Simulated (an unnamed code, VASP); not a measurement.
# Cross-check of CaCo2As2 between VASP and the unnamed code, part 2 of 2

Wanted: the spread between two codes on one cell, functional and k mesh.

VASP 6.6.1 and the unnamed code.

So far: The starting structure; VASP: relaxation of cell and atoms, r2SCAN.

**3. The unnamed code: relaxation of cell and atoms, r2SCAN**

Level of this step: the unnamed code beside VASP: Kohn-Sham DFT, plane waves, r2SCAN (unnamed code).

The unnamed code runs on its default PAW (the set named soft_2) files.

The same cell, functional, mesh and smearing now go to the unnamed code, which takes its cutoff from its data sets.

Contents of input.yaml:

```yaml
crystal:
  lattice:
    - [-2.0043614094, 2.0043614094, 5.0470084001]
    - [2.0043614094, -2.0043614094, 5.0470084001]
    - [2.0043614094, 2.0043614094, -5.0470084001]
  atoms:
    - { symbol: Ca, position: [0.0, 0.0, 0.0], spin: 0.01 }
    - { symbol: Co, position: [0.75, 0.25, 0.5], spin: 0.58 }
    - { symbol: Co, position: [0.25, 0.75, 0.5], spin: 0.58 }
    - { symbol: As, position: [0.36348384, 0.36348384, 0.0], spin: 0.01 }
    - { symbol: As, position: [0.63651616, 0.63651616, 0.0], spin: 0.01 }
hamiltonian:
  xc: r2scan
  pseudopotentials: { kind: paw }
magnetization:
  spin_polarized: true
kpoints:
  mp_grid: { grid: [8, 8, 8] }
scf:
  occupations: { method: fermi_dirac, width: 0.05 }
relax:
  f_tol: 0.01
  max_steps: 60
  cell: { stress_tol: 0.05 }
output:
  forces: true
  stress: true
```

Launch:

```bash
$ dft run input.yaml --threads 4 --pin off --max-ram 9216MiB --backend cpu --events-out ev --progress --plain --runs-dir out
```

Numbers of over 12 decimals in the logs are rounded to 6 here.

What it wrote:

```text
basis.fft_grid_basis auto: the FFT boxes are laid along the combinations [[1, 0, 1], [0, 1, 1], [0, 0, 1]] of the cell's own vectors, 4.009, 4.009 and 5.789 Å long. The dense box has 30×30×45 points. Along the cell's own vectors, as sized, it would have 45×45×45, 2.25 times as many. Of the 16 symmetry operations that the crystal satisfies within crystal.symmetry.tolerance (time reversal apart; of a slab, those that k [...]
Engine: dft, aarch64-unknown-linux-gnu
Pseudopotentials: kind: paw
Pseudopotential: Ca, paw, valence charge 10, recommended cutoff 500 eV (meta_gga), Ca.paw
Pseudopotential: Co, paw, valence charge 17, recommended cutoff 500 eV (meta_gga), Co.paw
Pseudopotential: As, paw, valence charge 15, recommended cutoff 500 eV (meta_gga), As.paw
Functional definition: r2SCAN
  parameter k0 = 0.174
  parameter k1 = 0.065
  parameter a1 = 4.9479
  exchange = r2scan_x(k0 = k0, k1 = k1, a1 = a1)
  correlation = r2scan_c
Crystal: 5 atoms, lattice volume = 81.105 Å³
Basis set: ecut = 500 eV, 2091 PW (Γ), FFT grids on a1+a3, a2+a3, a3, exchange–correlation on 120×120×180 points (64 copies of the dense FFT grid, shifted against one another)
Bands: 46, of which v1, the nominal top of the filled ones, is band 37 counted from 1 (36 counted from 0)
Symmetry: 16 space group operations
Space group: I4/mmm (ITA 139), of the structure as read, at distance tolerance 4.3e-5 Å
Magnetic group: BNS 139.531 (UNI 1191), of the structure as read, at distance tolerance 4.3e-5 Å
k-points: 59 of 512
Non-local potential: Ca, projectors of the file, l = 0: 3, l = 1: 2, l = 2: 2
Non-local potential: Co, projectors of the file, l = 0: 3, l = 1: 2, l = 2: 3, l = 3: 1
Non-local potential: As, projectors of the file, l = 0: 2, l = 1: 2, l = 2: 3, l = 3: 1
PAW form: soft (Blöchl's): semilocal exchange-correlation on the pseudo side does not see the compensation charge
PAW frozen core: Ca, regenerated for the run's functional (the file was generated under x = pbe(κ = 0.804, μ = 0.219515), c = pbe(β = 0.066725))
PAW frozen core: Co, regenerated for the run's functional (the file was generated under x = pbe(κ = 0.804, μ = 0.219515), c = pbe(β = 0.066725))
PAW frozen core: As, regenerated for the run's functional (the file was generated under x = pbe(κ = 0.804, μ = 0.219515), c = pbe(β = 0.066725))
PAW one-centre angular grid: Ca, 302 points (default); XC on 160 Gauss nodes
PAW one-centre angular grid: Co, 590 points (default); XC on 160 Gauss nodes
PAW one-centre angular grid: As, 590 points (default); XC on 160 Gauss nodes
Initial density: superposition of atomic densities (chi_scale 0.1, normalization cell, long waves kept (reshape's long-wave potential 0.00 eV rms))
Starting moments: Σ|m| = 1.19 μB on 5 of 5 sites
Initial wavefunctions: pseudopotential atomic-orbital guess
Functional: x = r2scan, c = r2scan; τ floored in thin density (d = 2e-4 eV/Å³)
SCF iter   1: F=—  HF=-21812.814355 eV  |F-HF|=—  |Δ(HF+E_count)|=         —  Δρ=5.53e-2 (↑3.96e-2 ↓5.53e-2)  dr2=6.71e0  dr2_τ=5.04e-2  dr2_m=8.16e-2  M=1.112 μB ∫|m|=1.327 μB  β_m=1.00  ethr=3.10e-3  ⟨swp⟩=7.5  Hψ=22214  notcnv=0  defer=9
Mixer restart at iter 1: flushing history
preconditioner: auto → Kerker (q_TF=auto, 2.687 Å⁻¹)  [metal: Δε(μ)=0.002 eV  Ē_g=6.691 eV  σ=0.050 eV  W_gap=0.01  n_scr=32 (ndim 8)  ℏωp=22.6 eV  f_vac=0.000  D(μ)=4.53/eV (n_scr^D=36)]
spin=Collinear: Kerker preconditioning applied to the charge; magnetization (m = ρ↑ − ρ↓) channel mixes plain (no charge-response kernel on spin).
SCF iter   2: F=—  HF=-21812.253044 eV  |F-HF|=—  |Δ(HF+E_count)|=   5.61e-1  Δρ=1.84e-2 (↑1.84e-2 ↓1.66e-2)  dr2=1.05e0  dr2_τ=2.22e-2  dr2_m=4.51e-2  M=1.269 μB ∫|m|=1.479 μB  β_m=1.00  ethr=3.10e-3  ⟨swp⟩=2.7  Hψ=8607  notcnv=0  defer=251  κ⁻¹=1.0e0(r=1)
SCF iter   3: F=—  HF=-21814.115917 eV  |F-HF|=—  |Δ(HF+E_count)|=    1.86e0  Δρ=1.54e-2 (↑1.54e-2 ↓1.31e-2)  dr2=7.39e-1  dr2_τ=3.58e-3  dr2_m=6.27e-3  M=1.345 μB ∫|m|=1.547 μB  β_m=1.00  ethr=1.41e-3  ⟨swp⟩=2.2  Hψ=6786  notcnv=0  defer=254  κ⁻¹=2.2e-2(r=2)
SCF iter   4: F=—  HF=-21816.218924 eV  |F-HF|=—  |Δ(HF+E_count)|=    2.10e0  Δρ=1.09e-2 (↑1.09e-2 ↓8.71e-3)  dr2=4.86e-1  dr2_τ=9.73e-4  dr2_m=2.74e-3  M=1.427 μB ∫|m|=1.638 μB  β_m=1.00  ethr=9.98e-4  ⟨swp⟩=2.8  Hψ=8254  notcnv=0  defer=266  κ⁻¹=6.3e-3(r=3)
SCF iter   5: F=—  HF=-21816.894763 eV  |F-HF|=—  |Δ(HF+E_count)|=   6.76e-1  Δρ=6.80e-3 (↑6.80e-3 ↓5.50e-3)  dr2=2.74e-1  dr2_τ=1.23e-3  dr2_m=2.73e-3  M=1.491 μB ∫|m|=1.716 μB  β_m=1.00  ethr=6.57e-4  ⟨swp⟩=2.4  Hψ=7745  notcnv=0  defer=268  κ⁻¹=8.3e-4(r=4)
SCF iter   6: F=—  HF=-21816.905572 eV  |F-HF|=—  |Δ(HF+E_count)|=         —  Δρ=7.25e-3 (↑3.58e-3 ↓7.25e-3)  dr2=5.49e-2  dr2_τ=2.96e-4  dr2_m=3.15e-3  M=1.622 μB ∫|m|=1.900 μB  β_m=1.00  ethr=3.70e-4  ⟨swp⟩=3.0  Hψ=8838  notcnv=0  defer=263
Mixer restart at iter 6: flushing history
SCF iter   7: F=—  HF=-21816.925519 eV  |F-HF|=—  |Δ(HF+E_count)|=   1.99e-2  Δρ=6.30e-3 (↑4.74e-3 ↓6.30e-3)  dr2=6.44e-2  dr2_τ=7.81e-4  dr2_m=4.92e-4  M=1.634 μB ∫|m|=1.924 μB  β_m=1.00  ethr=7.42e-5  ⟨swp⟩=2.1  Hψ=6594  notcnv=0  defer=250  κ⁻¹=1.0e0(r=1)
[...]
SCF iter  14: F=—  HF=-21816.943904 eV  |F-HF|=—  |Δ(HF+E_count)|=   3.16e-5  Δρ=8.01e-5 (↑8.01e-5 ↓7.11e-5)  dr2=1.39e-5  dr2_τ=9.95e-8  dr2_m=5.80e-8  M=1.663 μB ∫|m|=1.972 μB  β_m=1.00  ethr=1.68e-7  ⟨swp⟩=2.0  Hψ=8459  notcnv=0  defer=253  κ⁻¹=4.7e-6(r=8)
SCF iter  15: F=—  HF=-21816.943917 eV  |F-HF|=—  |Δ(HF+E_count)|=   1.37e-5  Δρ=3.36e-5 (↑3.04e-5 ↓3.36e-5)  dr2=2.63e-6  dr2_τ=1.29e-8  dr2_m=1.57e-8  M=1.662 μB ∫|m|=1.972 μB  β_m=1.00  ethr=1.88e-8  ⟨swp⟩=2.0  Hψ=9173  notcnv=0  defer=253  κ⁻¹=9.4e-7(r=8)
SCF iter  16: F=—  HF=-21816.943916 eV  |F-HF|=—  |Δ(HF+E_count)|=   9.24e-7  Δρ=3.10e-5 (↑1.97e-5 ↓3.10e-5)  dr2=1.26e-6  dr2_τ=9.77e-9  dr2_m=2.83e-8  M=1.662 μB ∫|m|=1.972 μB  β_m=1.00  ethr=3.55e-9  ⟨swp⟩=2.0  Hψ=8382  notcnv=0  defer=253  κ⁻¹=6.3e-7(r=8)
SCF iter  17: F=—  HF=-21816.943917 eV  |F-HF|=—  |Δ(HF+E_count)|=   3.21e-7  Δρ=7.45e-6 (↑7.45e-6 ↓5.12e-6)  dr2=1.14e-7  dr2_τ=2.94e-9  dr2_m=5.60e-9  M=1.662 μB ∫|m|=1.971 μB  β_m=1.00  ethr=1.70e-9  ⟨swp⟩=2.0  Hψ=9795  notcnv=0  defer=253  κ⁻¹=1.2e-5(r=8)
SCF iter  18: F=—  HF=-21816.943917 eV  |F-HF|=—  |Δ(HF+E_count)|=   7.35e-9  Δρ=2.34e-6 (↑1.90e-6 ↓2.34e-6)  dr2=6.69e-9  dr2_τ=1.16e-10  dr2_m=6.10e-10  M=1.662 μB ∫|m|=1.971 μB  β_m=1.00  ethr=1.55e-10  ⟨swp⟩=2.0  Hψ=8857  notcnv=0  defer=253  κ⁻¹=2.6e-6(r=8)
SCF iter  19: F=—  HF=-21816.943917 eV  |F-HF|=—  |Δ(HF+E_count)|=   1.27e-8  Δρ=2.63e-6 (↑1.98e-6 ↓2.63e-6)  dr2=9.46e-9  dr2_τ=1.38e-10  dr2_m=1.23e-10  M=1.662 μB ∫|m|=1.971 μB  β_m=1.00  ethr=9.04e-12  ⟨swp⟩=2.0  Hψ=8744  notcnv=0  defer=253  κ⁻¹=1.6e-6(r=8)
SCF iter  20: F=-21816.943917 eV  HF=-21816.943917 eV  |F-HF|=5.00e-9  |Δ(HF+E_count)|=   2.27e-8  Δρ=2.00e-6 (↑1.86e-6 ↓2.00e-6)  dr2=9.14e-9  dr2_τ=6.64e-11  dr2_m=1.67e-11  M=1.662 μB ∫|m|=1.971 μB  ethr=9.04e-12  ⟨swp⟩=1.1  Hψ=15714  notcnv=0
SCF 1 converged in 20 iterations: F = -21816.943917 eV  dr2 = 9.14e-9
  greatest PAW one-centre occupation: 1.004 electrons in one spin orbital (limit 2), on the Co atom at site 2 (counted from 0), in its partial waves of l = 1
relax step   1: F+E_penalty+E_count = -21816.94391684 eV  Δ(F+E_penalty+E_count) = +0.000e0 eV  max|allowed force component| = 2.126e-2 eV/Å  Δτ_max = 0.0000 Å  P = -0.016 GPa  Ω = 81.105 Å³  (20 SCF iters, dr2 threshold 1.00e-7 eV, accepted)
[...]
relax step   2: F+E_penalty+E_count = -21816.94399284 eV  Δ(F+E_penalty+E_count) = -7.600e-5 eV  max|allowed force component| = 4.625e-3 eV/Å  Δτ_max = 0.0018 Å  P = +0.022 GPa  Ω = 81.037 Å³  energy of the carried Pulay correction = +2.933e-5 eV  (7 SCF iters, dr2 threshold 2.82e-8 eV, accepted)
[...]
relax step   3: F+E_penalty+E_count = -21816.94396797 eV  Δ(F+E_penalty+E_count) = +2.487e-5 eV  max|allowed force component| = 4.632e-3 eV/Å  Δτ_max = 0.0000 Å  P = +0.021 GPa  Ω = 81.037 Å³  stress off target by 2.39e-2 GPa  SCF on the basis re-selected at this cell (its energy is not comparable with the rows above)  (14 SCF iters)
basis re-selected at this cell: Δ(F+E_penalty+E_count) = +2.487e-5 eV, ΔP = -0.001 GPa vs the last step (what re-selecting the basis moved, of the pressure what is left beyond the Pulay correction that the steps carried, after the strain that the cell walked since its last selection, with what the two solves' SCF thresholds leave and, on support functions, any second-order correction that the steps lacked; it is no m [...]
SCF converged after 14 iterations
Stability not checked: this state was not tested for a lower state beside it, because the mixer in use, unlike msr1, does not test its closes by its own steps (another_mixer; see scf.mixing.algorithm and scf.lower_state_search)
Magnetization: 1.6604 μB (37.8302 up, 36.1698 down)
Absolute magnetization: 1.9721 μB (∫|ρ↑−ρ↓|, with the PAW one-centre terms)
Spin contamination: 0.0729 ħ² per cell (⟨S²⟩ above its minimum at these occupations)
Per-site moments (μB) at R_I (Å): [(0.00225634, 1.299379), (0.862804, 0.952384), (0.862804, 0.952384), (0.00420185, 0.952384), (0.00420185, 0.952384)]
Free energy (F): -21816.943968 eV
Harris-Foulkes:  -21816.943968 eV  (|F-HF|=2.91e-11)
Internal energy: -21816.927212 eV  (E = F + TS)
E sigma→0 (E₀):  -21816.935590 eV
Entropy (-TS):   -0.016756 eV (-3.351 meV/atom)
Fermi energy:    13.814918 eV
--- Per-component energies (eV) ---
  E_band       = -1172.206641
  E_kinetic    = 1401.355030
  E_local      = -11699.706915  (includes V_loc(G=0)·N_el)
  E_nonlocal   = -349.204941
  E_hartree    = 5454.014796
  E_xc         = -602.257601
  E_vxc        = -825.646783  (∫ρ·V_xc dr)
  E_paw        = -7618.721332  (= ΣΔE_a)
  E_vpaw       = -657.268159  (= ΣTr[D̂ρ^β])
  E_aug_tail   = 0.000057  (compensation charges beyond the density's cutoff)
  E_vtau       = 50.236097  (kinetic-family band-sum trace: ∫τ·v_τ [+ j·A + Jᵃ·Aᵃ] dr)
  E_ewald      = -8398.680413
  E_core_change = -3.725893  (= ΣΔE_core)
  E_smearing   = -0.016756  (= −TS)
  E_closure    = 0.000000  (closes the sum)
  Σ components = -21816.943968   (vs F -21816.943968, Δ=0.00e0)
--- Forces (eV/Å), atoms counted from 1 ---
  atom   1  Ca    -0.00000000    -0.00000000     0.00000000
  atom   2  Co     0.00000000     0.00000000     0.00000000
  atom   3  Co     0.00000000     0.00000000     0.00000000
  atom   4  As     0.00000000     0.00000000     0.00463195
  atom   5  As     0.00000000     0.00000000    -0.00463195
  max |Σ_I F_I| component: 8.67e-19 eV/Å
--- Stress (GPa, compression-positive) ---
        0.023928       0.000000       0.000000
        0.000000       0.023928      -0.000000
        0.000000      -0.000000       0.015726
  P = ⅓ Tr σ = 0.0212 GPa (0.212 kbar)
--- Relaxed structure (2 steps of the walk, 2 accepted, 1 SCFs on fresh bases) ---
  F+E_penalty+E_count = -21816.94396797 eV   max|allowed force component| = 4.632e-3 eV/Å   (the final SCF, on the basis selected at the relaxed cell)
  cell:  # Å, volume = 81.0366 Å³
    - [-2.003638, 2.003638, 5.046413]
    - [2.003638, -2.003638, 5.046413]
    - [2.003638, 2.003638, -5.046413]
  atoms:
    - { symbol: Ca, position: [0, 0, 0] }
    - { symbol: Co, position: [0.750000, 0.250000, 0.500000] }
    - { symbol: Co, position: [0.250000, 0.750000, 0.500000] }
    - { symbol: As, position: [0.363664, 0.363664, 0] }
    - { symbol: As, position: [0.636336, 0.636336, 0] }
```

The job ended after 69 s (4 threads of Arm Neoverse V1, shared host; peak memory 0.89 GiB; 4.4 min of CPU time).

**4. Differences**

Known differences besides the PAW data sets themselves: VASP keeps PBE cores, the unnamed code makes them for the functional; both relaxations stop at a tolerance, which leaves soft axes loose, and VASP keeps its plane-wave basis; the data sets hold 74 valence electrons in the unnamed code (default PAW (the set named soft_2) files) and 38 in VASP; the cutoff is 500 eV in the unnamed code and 520 eV in VASP; the unnamed code adds a Pulay correction to the stress that steers its cell, VASP none; site moments are counted in spheres of each program's own size. Total energies have different zeros and are not compared.

Both answers:

```tsv
quantity	unnamed code	VASP	difference
volume (Å³)	81.04	81.20	-0.20 %
edge a after relaxation, in the typed setting (Å)	5.787	5.791	-0.06 %
total moment (μB)	1.66	1.66	0.00
moment on Co2 (μB)	0.86	0.86	+0.01
moment on Co3 (μB)	0.86	0.86	+0.01
```

The walks stopped with 0.02 GPa left in the unnamed code and -0.05 GPa in VASP; each walk ends within a tolerance, so the volume difference is uncertain by about these residues over the bulk modulus, most in soft cells.

**5. VASP: relaxation of cell and atoms, r2SCAN with rVV10**

The relaxed volume is the usual yardstick between codes: its relative difference is about their pressure difference at one cell divided by the bulk modulus.

Contents of INCAR:

```
SYSTEM = CaCo2As2
PREC = Accurate
ENCUT = 520
EDIFF = 1E-06
NELM = 100
ISMEAR = -1
SIGMA = 0.05
LREAL = .FALSE.
ALGO = Normal
METAGGA = R2SCAN
LUSE_VDW = .TRUE.
IVDW_NL = 2
BPARAM = 11.95
CPARAM = 0.0093
LASPH = .TRUE.
NBANDS = 28
ISPIN = 2
MAGMOM = 0.01 0.58 0.58 0.01 0.01
LMAXMIX = 4
LORBIT = 11
LWAVE = .FALSE.
LCHARG = .FALSE.
KPAR = 8
IBRION = 2
NSW = 60
ISIF = 3
EDIFFG = -0.01
```

Contents of POSCAR:

```
CaCo2As2
1.0
   -2.0043614094      2.0043614094      5.0470084001
    2.0043614094     -2.0043614094      5.0470084001
    2.0043614094      2.0043614094     -5.0470084001
Ca Co As
1 2 2
Direct
    0.0000000000      0.0000000000      0.0000000000
    0.7500000000      0.2500000000      0.5000000000
    0.2500000000      0.7500000000      0.5000000000
    0.3634838400      0.3634838400      0.0000000000
    0.6365161600      0.6365161600      0.0000000000
```

Contents of KPOINTS:

```
Automatic mesh
0
Gamma
8 8 8
0 0 0
```

PAW data sets: Ca_sv, Co and As (PBE family, release 64).

Launch:

```bash
$ mpirun -np 8 vasp_std
```

What it wrote:

```text
[banner, memory and clock lines left out]
running    8 mpi-ranks, on    1 nodes
[...]
[... a notice as in an earlier step ...]

|                                                                             |
|               ----> ADVICE to this user running VASP <----                  |
|                                                                             |
|     You have switched on vdW-DFT.                                           |
|     This routine was written and supplied by Jiri Klimes. We recommend      |
|     that you carefully read and cite the following publications:            |
|       J. Klimes, D.R. Bowler, A. Michelides                                 |
|          J. Phys.: Cond Matt. 22 022201 (2010)                              |
|       J. Klimes, D.R. Bowler, A. Michelides                                 |
|          Phys. Rev. B. 83, 195131 (2011)                                    |
|     and references therein.                                                 |
[...]
Total rVV10 correction in eV:      0.8613667    44.9769373
Total rVV10 correction in eV:      0.8613667    44.9769373
Total rVV10 correction in eV:      0.8613667    44.9769373
DAV:   6    -0.651349957244E+02    0.64543E-06   -0.60931E-07  3660   0.772E-03
Total rVV10 correction in eV:      0.8613636    44.9769373
Total rVV10 correction in eV:      0.8613636    44.9769373
Total rVV10 correction in eV:      0.8613636    44.9769373
Total rVV10 correction in eV:      0.8613636    44.9769373
Total rVV10 correction in eV:      0.8613636    44.9769373
Total rVV10 correction in eV:      0.8613636    44.9769373
Total rVV10 correction in eV:      0.8613636    44.9769373
Total rVV10 correction in eV:      0.8613636    44.9769373
Total rVV10 correction in eV:      0.8613606    44.9769373
Total rVV10 correction in eV:      0.8613606    44.9769373
Total rVV10 correction in eV:      0.8613606    44.9769373
Total rVV10 correction in eV:      0.8613606    44.9769373
Total rVV10 correction in eV:      0.8613606    44.9769373
Total rVV10 correction in eV:      0.8613606    44.9769373
Total rVV10 correction in eV:      0.8613606    44.9769373
Total rVV10 correction in eV:      0.8613606    44.9769373
   6 F= -.65134996E+02 E0= -.65126510E+02  d E =-.724421E-03  mag=     1.6421
[...]
reached required accuracy - stopping structural energy minimisation
```

Parts of OUTCAR (step 5):

```text
  Total        0.0152843      0.0152843     -0.0175088      0.0000000      0.0000000      0.0000000
  in kB        0.3049570      0.3049570     -0.3493411      0.0000000      0.0000000      0.0000000
  external PRESSURE =       0.0868576 kB  Pullay stress =       0.0000000 kB

 POSITION                                       TOTAL-FORCE (eV/Angst)
 -----------------------------------------------------------------------------------
      0.00000      0.00000      0.00000         0.000000      0.000000     -0.000000
     -0.00000      1.99874      2.51255         0.000000      0.000000     -0.000000
      1.99874     -0.00000      2.51255         0.000000      0.000000     -0.000000
      0.00000      0.00000      3.66192         0.000000      0.000000     -0.001314
      0.00000      0.00000      6.38827        -0.000000     -0.000000      0.001314
 -----------------------------------------------------------------------------------
    total drift:                                0.000000     -0.000000      0.000000

  FREE ENERGIE OF THE ION-ELECTRON SYSTEM (eV)
  ---------------------------------------------------
  free  energy   TOTEN  =       -65.1349957244 eV

  energy  without entropy=      -65.1180245060  energy(sigma->0) =      -65.12651012

 magnetization (x)
# of ion       s       p       d       tot
------------------------------------------
    1       -0.001   0.000   0.005   0.004
    2        0.012  -0.002   0.839   0.848
    3        0.012  -0.002   0.839   0.848
    4        0.006   0.004  -0.007   0.002
    5        0.006   0.004  -0.007   0.002
--------------------------------------------------
tot          0.034   0.002   1.668   1.704

[... 2 parts as in an earlier step ...]

[... 2 further parts left out ...]
[key lines of the parts left out:]
E-fermi :   7.2882
```

**6. The unnamed code: relaxation of cell and atoms, r2SCAN with rVV10**

The same cell, functional, mesh and smearing now go to the unnamed code, which takes its cutoff from its data sets.

input.yaml: that of step 3 with these lines changed.

```diff
@@ -14,2 +14,3 @@
   pseudopotentials: { kind: paw }
+  dispersion: rvv10
 magnetization:
```

Launch:

```bash
$ dft run input.yaml --threads 4 --pin off --max-ram 9216MiB --backend cpu --events-out ev --progress --plain --runs-dir out
```

What it wrote:

```text
[...]
Crystal: 5 atoms, lattice volume = 81.105 Å³
Basis set: ecut = 500 eV, 2091 PW (Γ), FFT grids on a1+a3, a2+a3, a3, exchange–correlation on 144×144×192 points (64 copies of the dense FFT grid, shifted against one another)
Bands: 46, of which v1, the nominal top of the filled ones, is band 37 counted from 1 (36 counted from 0)
[...]
- [-1.996718, 1.996718, 5.013716]
    - [1.996718, -1.996718, 5.013716]
    - [1.996718, 1.996718, -5.013716]
  atoms:
    - { symbol: Ca, position: [1.0311396406289532e-19, 1.0311396406289529e-19, 0] }
    - { symbol: Co, position: [0.750000, 0.25, 0.500000] }
    - { symbol: Co, position: [0.25, 0.750000, 0.500000] }
    - { symbol: As, position: [0.364646, 0.364646, 0] }
    - { symbol: As, position: [0.635354, 0.635354, 0] }
[key lines of the parts left out:]
SCF converged after 14 iterations
Magnetization: 1.6415 μB (37.8208 up, 36.1792 down)
Free energy (F): -21811.941028 eV
Fermi energy:    14.011594 eV
P = ⅓ Tr σ = -0.0311 GPa (-0.311 kbar)
```

It took 1.8 min on 4 threads; peak memory 1 GiB.

**7. Comparison**

Both answers:

```tsv
quantity	unnamed code	VASP	difference
volume (Å³)	79.96	80.30	-0.43 %
edge a after relaxation, in the typed setting (Å)	5.754	5.766	-0.20 %
total moment (μB)	1.64	1.64	0.00
moment on Co2 (μB)	0.85	0.85	+0.01
moment on Co3 (μB)	0.85	0.85	+0.01
```

The walks stopped with -0.03 GPa left in the unnamed code and 0.01 GPa in VASP; each walk ends within a tolerance, so the volume difference is uncertain by about these residues over the bulk modulus, most in soft cells.

**8. Summary of results**

```yaml
difference_in_volume_relaxation_of_cell_and_atoms_r2scan: -0.20 %
difference_in_volume_relaxation_of_cell_and_atoms_r2scan_with_rvv10: -0.43 %
```

What this shows: The difference in volume is -0.43 % (relaxation of cell and atoms, r2SCAN with rVV10), within the 1.2 % picked in this series as the mark of a large difference, as far as the stopping tolerances let one tell. Differences of this kind measure data sets and numerical settings, not the functional's error against experiment.

[Lines on the potential files, build, host, timing and source positions are cut from VASP's logs without a mark.]

[Logs are printed without paths, hosts, clocks, repeated set-up lines and the standing remarks that a program may print on its own settings, such as how far it seeks lower states.]

[Hosts, paths, dates, database ids (printed as entryN), source tags and the programs' standing remarks are cut or masked in the printed files.]
